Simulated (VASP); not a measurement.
Here is a VASP 6.6.1 calculation.

POSCAR

```
KMnF3
1.0
    4.0573242724      0.0000000000      0.0000000000
    0.0000000000      4.0573242724      0.0000000000
    0.0000000000      0.0000000000      4.0573242724
K Mn F
1 1 3
Direct
    0.5000000000      0.5000000000      0.5000000000
    0.0000000000      0.0000000000      0.0000000000
    0.5000000000      0.0000000000      0.0000000000
    0.0000000000      0.5000000000      0.0000000000
    0.0000000000      0.0000000000      0.5000000000
```

INCAR.step1

```
SYSTEM = KMnF3
PREC = Accurate
ENCUT = 520
ISMEAR = 0
SIGMA = 0.02
LREAL = .False.
LASPH = .True.
NELM = 150
ISPIN = 2
MAGMOM = 0 4.65 0 0 0
LMAXMIX = 4
NBANDS = 34
GGA = PE
ALGO = Normal
EDIFF = 1E-4
LWAVE = .True.
LCHARG = .False.
```

Contents of INCAR.step2:

```
SYSTEM = KMnF3
PREC = Accurate
ENCUT = 520
EDIFF = 1E-7
ISMEAR = 0
SIGMA = 0.02
LREAL = .False.
LASPH = .True.
NELM = 150
ALGO = Normal
ISIF = 2
LWAVE = .False.
LCHARG = .True.
ISPIN = 2
MAGMOM = 0 4.65 0 0 0
LORBIT = 11
LMAXMIX = 4
METAGGA = R2SCAN
LMIXTAU = .True.
LELF = .True.
LVHAR = .True.
NBANDS = 34
ISTART = 1
```

Contents of KPOINTS:

```
Automatic mesh
0
Gamma
  8 8 8
  0 0 0
```

Potentials or basis: VASP PAW PBE potentials, release 64 (K_sv, Mn_pv, F).

The run is started by

```sh
$ cat potpaw_PBE.64/K_sv/POTCAR potpaw_PBE.64/Mn_pv/POTCAR potpaw_PBE.64/F/POTCAR > POTCAR
$ cp INCAR.step1 INCAR
$ mpirun -np 1 vasp_std > vasp.out
$ cp INCAR.step2 INCAR
$ mpirun -np 1 vasp_std > vasp.out
```

(1) Estimate the net moment.

(2) Predict the band gap on the k mesh.

(3) Predict the site moments.

Answers

(1) 5.00 μB per cell.

(2) 1.85 eV (least direct gap 3.05 eV).

(3) K -0.00; Mn +4.60; F +0.07 μB.

Caveat: a cell with one magnetic atom can't hold antiferromagnetic order, which such compounds often take.

Run time: the r2SCAN single point behind this (5 atoms in its input) needed 14 min of wall time on one MPI rank of Intel Xeon 8259CL. The host was shared with other jobs, which can slow a run.
